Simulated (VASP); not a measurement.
# MnAu2: cell size and functional, part 2 of 3

Which functional gives which lattice for MnAu2? The starting structure is a computed structure from the Materials Project. The first relaxation on each setting starts from this cell expanded by 3 % in volume.

VASP 6.6.1.

Results so far: PBEsol 15.98 Å³ an atom; LDA 15.46 Å³ an atom.

### Step 4. Relaxation with PBE

Level of this step: PBE, spin-polarised from a ferromagnetic start (one magnetic atom a cell); plane waves and PAW (Au, Mn_pv) (VASP).

PBE, the usual starting point, adds the gradient of the density. This run starts from the cell of an earlier relaxation, which isn't shown; the restart sets up the plane waves anew.

File INCAR:

```
SYSTEM = MnAu2
PREC = Accurate
ENCUT = 450
EDIFF = 1E-06
NELM = 100
ISMEAR = 1
SIGMA = 0.15
LREAL = .FALSE.
ALGO = Normal
GGA = PE
NBANDS = 28
ISPIN = 2
MAGMOM = 0 0 4
LASPH = .TRUE.
LMAXMIX = 4
LORBIT = 11
LWAVE = .FALSE.
LCHARG = .FALSE.
KPAR = 8
IBRION = 2
NSW = 50
ISIF = 3
EDIFFG = -0.006
```

File POSCAR:

```
MnAu2
1.0
    0.0000000000     -3.3975547150      0.0000000000
   -3.3975547150      0.0000000000      0.0000000000
    1.6987773575     -1.6987773575     -4.3835397778
Au Mn
2 1
Direct
    0.3396040806      0.6603959194      0.3207918388
    0.6603959194      0.3396040806      0.6792081612
    0.0000000000      0.0000000000      0.0000000000
```

File KPOINTS:

```
Automatic mesh
0
Gamma
12 12 12
0 0 0
```

Potentials, in the order of the species: Au and Mn_pv (PBE family, release 64).

On the command line:

```bash
> mpirun -np 8 vasp_std
```

What it wrote:

```text
[banner, memory and clock lines left out]
running    8 mpi-ranks, on    1 nodes
[...]
[... a notice as in an earlier step ...]

 LDA part: xc-table for (Slater+PW92), standard interpolation
 POSCAR, INCAR and KPOINTS ok, starting setup
[...]
entering main loop
       N       E                     dE             d eps       ncg     rms          rms(c)
DAV:   1     0.275495547035E+03    0.27550E+03   -0.16862E+04 18624   0.120E+03
DAV:   2    -0.650656587192E+01   -0.28200E+03   -0.26494E+03 18620   0.334E+02
DAV:   3    -0.169608728565E+02   -0.10454E+02   -0.10303E+02 20400   0.722E+01
DAV:   4    -0.170701017848E+02   -0.10923E+00   -0.10917E+00 20384   0.720E+00
[...]
DAV:  12    -0.157831721445E+02   -0.13851E-04   -0.13396E-04 19772   0.830E-02    0.375E-02
DAV:  13    -0.157831770084E+02   -0.48639E-05   -0.84903E-06 20056   0.219E-02    0.123E-02
DAV:  14    -0.157831765205E+02    0.48795E-06   -0.11681E-06 14500   0.835E-03
   1 F= -.15783177E+02 E0= -.15783592E+02  d E =-.157832E+02  mag=     4.0323
[...]
N       E                     dE             d eps       ncg     rms          rms(c)
DAV:   1    -0.157837155586E+02   -0.53855E-03   -0.76790E-03 19720   0.825E-01    0.196E-01
DAV:   2    -0.157832592686E+02    0.45629E-03   -0.17093E-03 19568   0.509E-01    0.185E-01
DAV:   3    -0.157831788896E+02    0.80379E-04   -0.25027E-04 19652   0.270E-01    0.623E-02
DAV:   4    -0.157831721706E+02    0.67190E-05   -0.27065E-05 19696   0.535E-02    0.297E-02
DAV:   5    -0.157831709294E+02    0.12412E-05   -0.27616E-06 18052   0.168E-02    0.141E-02
DAV:   6    -0.157831702862E+02    0.64324E-06   -0.19511E-06 16780   0.168E-02
   2 F= -.15783170E+02 E0= -.15783587E+02  d E =0.623429E-05  mag=     4.0312
 trial-energy change:    0.000006  1 .order   -0.000006   -0.000024    0.000011
 step:   0.6807(harm=  0.6807)  dis= 0.00002  next Energy=   -15.783185 (dE=-0.805E-05)
 reached required accuracy - stopping structural energy minimisation
```

Run time: 69 s. Hardware: 8 MPI ranks of AMD EPYC 7R43, shared host; peak memory 3 GiB.

OUTCAR, selected parts (step 4):

```text
  Total        0.0152347      0.0152347      0.0079103      0.0000000      0.0000000      0.0000000
  in kB        0.4828534      0.4828534      0.2507129      0.0000000      0.0000000      0.0000000
  external PRESSURE =       0.4054732 kB  Pullay stress =       0.0000000 kB

 POSITION                                       TOTAL-FORCE (eV/Angst)
 -----------------------------------------------------------------------------------
     -1.69838     -1.69838     -1.40551        -0.000000      0.000000     -0.002992
      0.00000     -3.39675     -2.97576         0.000000     -0.000000      0.002992
     -0.00000     -0.00000      0.00000         0.000000      0.000000      0.000000
 -----------------------------------------------------------------------------------
    total drift:                               -0.000000     -0.000000      0.000000

  FREE ENERGIE OF THE ION-ELECTRON SYSTEM (eV)
  ---------------------------------------------------
  free  energy   TOTEN  =       -15.7831702862 eV

  energy  without entropy=      -15.7844201685  energy(sigma->0) =      -15.78358691

 magnetization (x)
# of ion       s       p       d       tot
------------------------------------------
    1       -0.036  -0.028   0.091   0.027
    2       -0.036  -0.028   0.091   0.027
    3        0.028   0.016   3.834   3.878
--------------------------------------------------
tot         -0.044  -0.039   4.016   3.932

[... 2 parts as in an earlier step ...]

[... 2 further parts left out ...]
[key lines of the parts left out:]
E-fermi :   8.6140
```

With PBE the relaxed cell holds 16.850 Å³ an atom, +0.59 % against the starting cell, with a = 3.397 Å and c = 8.763 Å. That is +5.46 % from PBEsol.

### Step 5. Relaxation with PBEsol + D3(BJ)

D3 with Becke-Johnson damping keeps a finite attraction at short range. This run starts from the cell of an earlier relaxation, which isn't shown; the restart sets up the plane waves anew.

INCAR, as its differences from that of step 4:

```diff
@@ -9,3 +9,4 @@
 ALGO = Normal
-GGA = PE
+GGA = PS
+IVDW = 12
 NBANDS = 28
```

File POSCAR:

```
MnAu2
1.0
    0.0000000000     -3.2997305133      0.0000000000
   -3.2997305133      0.0000000000      0.0000000000
    1.6498652567     -1.6498652567     -4.2652084952
Au Mn
2 1
Direct
    0.3390945690      0.6609054310      0.3218108620
    0.6609054310      0.3390945690      0.6781891380
    0.0000000000      0.0000000000      0.0000000000
```

KPOINTS is that of step 4.

On the command line:

```bash
> mpirun -np 8 vasp_std
```

What it wrote:

```text
[banner, memory and clock lines left out]
running    8 mpi-ranks, on    1 nodes
[...]
[... a notice as in an earlier step ...]

 [... a notice as in an earlier step ...]

 LDA part: xc-table for (Slater+PW92), standard interpolation
 POSCAR, INCAR and KPOINTS ok, starting setup
[...]
entering main loop
       N       E                     dE             d eps       ncg     rms          rms(c)
DAV:   1     0.277016914383E+03    0.27702E+03   -0.16746E+04 18620   0.122E+03
DAV:   2    -0.847090823446E+01   -0.28549E+03   -0.26863E+03 18600   0.341E+02
DAV:   3    -0.192260019789E+02   -0.10755E+02   -0.10598E+02 20380   0.739E+01
DAV:   4    -0.193352277560E+02   -0.10923E+00   -0.10917E+00 20476   0.727E+00
[...]
DAV:  11    -0.177108584857E+02   -0.37040E-03   -0.97750E-04 19816   0.337E-01    0.697E-02
DAV:  12    -0.177108823831E+02   -0.23897E-04   -0.13281E-04 19864   0.855E-02    0.351E-02
DAV:  13    -0.177108828695E+02   -0.48641E-06   -0.68133E-06 20308   0.194E-02
   1 F= -.19275127E+02 E0= -.19275095E+02  d E =-.192751E+02  mag=     3.9317
[... from here on, the cycles between the ionic steps are left out ...]
   2 F= -.19275025E+02 E0= -.19274958E+02  d E =0.101545E-03  mag=     3.9281
   3 F= -.19275131E+02 E0= -.19275092E+02  d E =-.399361E-05  mag=     3.9310
   4 F= -.19275131E+02 E0= -.19275094E+02  d E =-.465880E-05  mag=     3.9311
   5 F= -.19275130E+02 E0= -.19275095E+02  d E =-.306568E-05  mag=     3.9314
[...]
reached required accuracy - stopping structural energy minimisation
```

Elapsed: 1.9 min, on 8 MPI ranks; peak memory 3 GiB.

From OUTCAR (step 5):

```text
 Edisp (eV)   -1.56497

 Edisp (eV)   -1.56461

  Total      -0.01391    -0.01391    -0.00762     0.00000    -0.00000     0.00000
  in kB      -0.48012    -0.48012    -0.26299     0.00000    -0.00000     0.00000
  external pressure =       -0.41 kB  Pullay stress =        0.00 kB

 POSITION                                       TOTAL-FORCE (eV/Angst)
 -----------------------------------------------------------------------------------
     -1.64973     -1.64973     -1.37248        -0.000000      0.000000      0.002168
      0.00000     -3.29947     -2.89243         0.000000     -0.000000     -0.002168
     -0.00000     -0.00000     -0.00000         0.000000      0.000000      0.000000
 -----------------------------------------------------------------------------------
    total drift:                               -0.000000      0.000000     -0.000000

  FREE ENERGIE OF THE ION-ELECTRON SYSTEM (eV)
  ---------------------------------------------------
  free  energy   TOTEN  =       -19.2751298080 eV

  energy  without entropy=      -19.2750256969  energy(sigma->0) =      -19.27509510

 magnetization (x)
# of ion       s       p       d       tot
------------------------------------------
    1       -0.033  -0.026   0.103   0.044
    2       -0.033  -0.026   0.103   0.044
    3        0.024   0.016   3.699   3.738
--------------------------------------------------
tot         -0.042  -0.037   3.904   3.825

[... 2 parts as in an earlier step ...]

[... 2 further parts left out ...]
[key lines of the parts left out:]
E-fermi :   9.6608
```

The log as kept lacks single lines of electronic cycles.

With PBEsol + D3(BJ) the relaxed cell holds 15.477 Å³ an atom, -7.61 % against the starting cell, with a = 3.299 Å and c = 8.530 Å. That is -3.14 % from PBEsol.

### Step 6. Relaxation with r2SCAN

r2SCAN adds the kinetic-energy density, costs more than a GGA and is run with LASPH. This run starts from the cell of an earlier relaxation, which isn't shown; the restart sets up the plane waves anew.

INCAR, as its differences from that of step 5:

```diff
@@ -9,4 +9,4 @@
 ALGO = Normal
-GGA = PS
-IVDW = 12
+METAGGA = R2SCAN
+LASPH = .TRUE.
 NBANDS = 28
@@ -14,3 +14,2 @@
 MAGMOM = 0 0 4
-LASPH = .TRUE.
 LMAXMIX = 4
```

File POSCAR:

```
MnAu2
1.0
    0.0000000000     -3.3895277123      0.0000000000
   -3.3895277123      0.0000000000      0.0000000000
    1.6947638562     -1.6947638562     -4.3702454775
Au Mn
2 1
Direct
    0.3394946591      0.6605053409      0.3210106818
    0.6605053409      0.3394946591      0.6789893182
    0.0000000000      0.0000000000      0.0000000000
```

KPOINTS is that of step 5.

On the command line:

```bash
> mpirun -np 8 vasp_std
```

What it wrote:

```text
[banner, memory and clock lines left out]
running    8 mpi-ranks, on    1 nodes
[...]
[... a notice as in an earlier step ...]

 [... a notice as in an earlier step ...]

 LDA part: xc-table for (None), standard interpolation
 POSCAR, INCAR and KPOINTS ok, starting setup
[...]
entering main loop
       N       E                     dE             d eps       ncg     rms          rms(c)
DAV:   1     0.176067383766E+03    0.17607E+03   -0.17190E+04 18648   0.123E+03
DAV:   2    -0.116671119145E+03   -0.29274E+03   -0.27525E+03 18700   0.345E+02
DAV:   3    -0.127739899133E+03   -0.11069E+02   -0.10917E+02 20324   0.754E+01
DAV:   4    -0.127863005076E+03   -0.12311E+00   -0.12305E+00 20568   0.773E+00
[...]
DAV:  15    -0.116931976838E+03    0.32410E-05   -0.10825E-06 14224   0.965E-03    0.396E-03
DAV:  16    -0.116931974350E+03    0.24883E-05   -0.51607E-07 10976   0.543E-03    0.136E-03
DAV:  17    -0.116931974049E+03    0.30092E-06   -0.97091E-08  9928   0.245E-03
   1 F= -.11693197E+03 E0= -.11693186E+03  d E =-.116932E+03  mag=     4.1782
[...]
N       E                     dE             d eps       ncg     rms          rms(c)
DAV:   1    -0.116932078997E+03   -0.10465E-03   -0.26181E-03 19804   0.406E-01    0.810E-02
DAV:   2    -0.116931963619E+03    0.11538E-03   -0.20815E-04 19584   0.176E-01    0.649E-02
DAV:   3    -0.116932008272E+03   -0.44653E-04   -0.16516E-05 19628   0.575E-02    0.274E-02
DAV:   4    -0.116931998190E+03    0.10083E-04   -0.39986E-06 19296   0.149E-02    0.133E-02
DAV:   5    -0.116931993048E+03    0.51419E-05   -0.11408E-06 13736   0.127E-02    0.458E-03
DAV:   6    -0.116931989470E+03    0.35773E-05   -0.61016E-07  9736   0.984E-03    0.179E-03
DAV:   7    -0.116931990137E+03   -0.66686E-06   -0.15637E-07  9456   0.321E-03
   2 F= -.11693199E+03 E0= -.11693187E+03  d E =-.160885E-04  mag=     4.1776
 trial-energy change:   -0.000016  1 .order   -0.000005   -0.000012    0.000001
 step:   0.9875(harm=  0.9247)  dis= 0.00002  next Energy=  -116.931990 (dE=-0.161E-04)
 reached required accuracy - stopping structural energy minimisation
```

The job ended after 5.4 min (8 MPI ranks; peak memory 2.9 GiB; 42 min of CPU time).

OUTCAR, selected parts (step 6):

```text
  Total        0.0152170      0.0152170      0.0035152      0.0000000      0.0000000     -0.0000000
  in kB        0.4857619      0.4857619      0.1122130      0.0000000      0.0000000     -0.0000000
  external PRESSURE =       0.3612456 kB  Pullay stress =       0.0000000 kB

 POSITION                                       TOTAL-FORCE (eV/Angst)
 -----------------------------------------------------------------------------------
     -1.69480     -1.69480     -1.40227         0.000000     -0.000000     -0.002529
      0.00000     -3.38960     -2.96609        -0.000000      0.000000      0.002529
      0.00000      0.00000      0.00000        -0.000000      0.000000      0.000000
 -----------------------------------------------------------------------------------
    total drift:                                0.000000     -0.000000      0.000000

  FREE ENERGIE OF THE ION-ELECTRON SYSTEM (eV)
  ---------------------------------------------------
  free  energy   TOTEN  =      -116.9319901372 eV

  energy  without entropy=     -116.9316242610  energy(sigma->0) =     -116.93186818

 magnetization (x)
# of ion       s       p       d       tot
------------------------------------------
    1       -0.043  -0.038   0.083   0.003
    2       -0.043  -0.038   0.083   0.003
    3        0.031   0.019   4.062   4.111
--------------------------------------------------
tot         -0.055  -0.056   4.228   4.117

[... 2 parts as in an earlier step ...]

[... 2 further parts left out ...]
[key lines of the parts left out:]
E-fermi :   8.6686
```

With r2SCAN the relaxed cell holds 16.730 Å³ an atom, -0.13 % against the starting cell, with a = 3.390 Å and c = 8.737 Å. That is +4.71 % from PBEsol.

### Step 7. Relaxation with r2SCAN + rVV10

rVV10 adds a nonlocal correlation energy for dispersion. This run starts from the cell of an earlier relaxation, which isn't shown; the restart sets up the plane waves anew.

INCAR, as its differences from that of step 6:

```diff
@@ -10,2 +10,6 @@
 METAGGA = R2SCAN
+LUSE_VDW = .TRUE.
+IVDW_NL = 2
+BPARAM = 11.95
+CPARAM = 0.0093
 LASPH = .TRUE.
```

File POSCAR:

```
MnAu2
1.0
    0.0000000000     -3.3729221071      0.0000000000
   -3.3729221071      0.0000000000      0.0000000000
    1.6864610536     -1.6864610536     -4.3578579665
Au Mn
2 1
Direct
    0.3394245583      0.6605754417      0.3211508834
    0.6605754417      0.3394245583      0.6788491166
    0.0000000000      0.0000000000      0.0000000000
```

KPOINTS is that of step 6.

On the command line:

```bash
> mpirun -np 8 vasp_std
```

What it wrote:

```text
[banner, memory and clock lines left out]
running    8 mpi-ranks, on    1 nodes
[...]
[... a notice as in an earlier step ...]

|                                                                             |
|               ----> ADVICE to this user running VASP <----                  |
|                                                                             |
|     You have switched on vdW-DFT.                                           |
|     This routine was written and supplied by Jiri Klimes. We recommend      |
|     that you carefully read and cite the following publications:            |
|       J. Klimes, D.R. Bowler, A. Michelides                                 |
|          J. Phys.: Cond Matt. 22 022201 (2010)                              |
|       J. Klimes, D.R. Bowler, A. Michelides                                 |
|          Phys. Rev. B. 83, 195131 (2011)                                    |
|     and references therein.                                                 |
[...]
Total rVV10 correction in eV:      0.7573089    39.1492043
Total rVV10 correction in eV:      0.7573089    39.1492043
Total rVV10 correction in eV:      0.7573089    39.1492043
Total rVV10 correction in eV:      0.7573089    39.1492043
Total rVV10 correction in eV:      0.7573089    39.1492043
Total rVV10 correction in eV:      0.7573089    39.1492043
Total rVV10 correction in eV:      0.7573089    39.1492043
Total rVV10 correction in eV:      0.7573077    39.1492043
Total rVV10 correction in eV:      0.7573077    39.1492043
Total rVV10 correction in eV:      0.7573077    39.1492043
Total rVV10 correction in eV:      0.7573077    39.1492043
Total rVV10 correction in eV:      0.7573077    39.1492043
Total rVV10 correction in eV:      0.7573077    39.1492043
Total rVV10 correction in eV:      0.7573077    39.1492043
Total rVV10 correction in eV:      0.7573077    39.1492043
   1 F= -.11617049E+03 E0= -.11617038E+03  d E =-.116170E+03  mag=     4.1509
[... from here on, the cycles between the ionic steps are left out ...]
   2 F= -.11617052E+03 E0= -.11617042E+03  d E =-.295530E-04  mag=     4.1492
   3 F= -.11617053E+03 E0= -.11617042E+03  d E =-.333065E-04  mag=     4.1494
   4 F= -.11617051E+03 E0= -.11617040E+03  d E =-.202252E-04  mag=     4.1499
[...]
reached required accuracy - stopping structural energy minimisation
```

It took 8.2 min on 8 MPI ranks; peak memory 3.7 GiB.

From OUTCAR (step 7):

```text
  Total       -0.0027057     -0.0027057      0.0117679      0.0000000      0.0000000     -0.0000000
  in kB       -0.0874830     -0.0874830      0.3804876      0.0000000      0.0000000     -0.0000000
  external PRESSURE =       0.0685072 kB  Pullay stress =       0.0000000 kB

 POSITION                                       TOTAL-FORCE (eV/Angst)
 -----------------------------------------------------------------------------------
     -1.68612     -1.68612     -1.39926        -0.000000      0.000000      0.003273
      0.00000     -3.37224     -2.95820         0.000000     -0.000000     -0.003273
      0.00000      0.00000      0.00000        -0.000000      0.000000      0.000000
 -----------------------------------------------------------------------------------
    total drift:                                0.000000      0.000000     -0.000000

  FREE ENERGIE OF THE ION-ELECTRON SYSTEM (eV)
  ---------------------------------------------------
  free  energy   TOTEN  =      -116.1705147180 eV

  energy  without entropy=     -116.1701824369  energy(sigma->0) =     -116.17040396

 magnetization (x)
# of ion       s       p       d       tot
------------------------------------------
    1       -0.043  -0.040   0.085   0.002
    2       -0.043  -0.040   0.085   0.002
    3        0.030   0.019   4.041   4.090
--------------------------------------------------
tot         -0.056  -0.060   4.210   4.094

[... 2 parts as in an earlier step ...]

[... 2 further parts left out ...]
[key lines of the parts left out:]
E-fermi :   8.8198
```

With r2SCAN + rVV10 the relaxed cell holds 16.518 Å³ an atom, -1.40 % against the starting cell, with a = 3.372 Å and c = 8.715 Å. That is +3.38 % from PBEsol.

(Continued in part 3 of 3.)

[Lines on the potential files, build, host, timing and source positions are cut from VASP's logs without a mark.]

[Logs are printed without paths, hosts, clocks, repeated set-up lines and the standing remarks that a program may print on its own settings, such as how far it seeks lower states.]

[Hosts, paths, dates, database ids (printed as entryN), source tags and the programs' standing remarks are cut or masked in the printed files.]
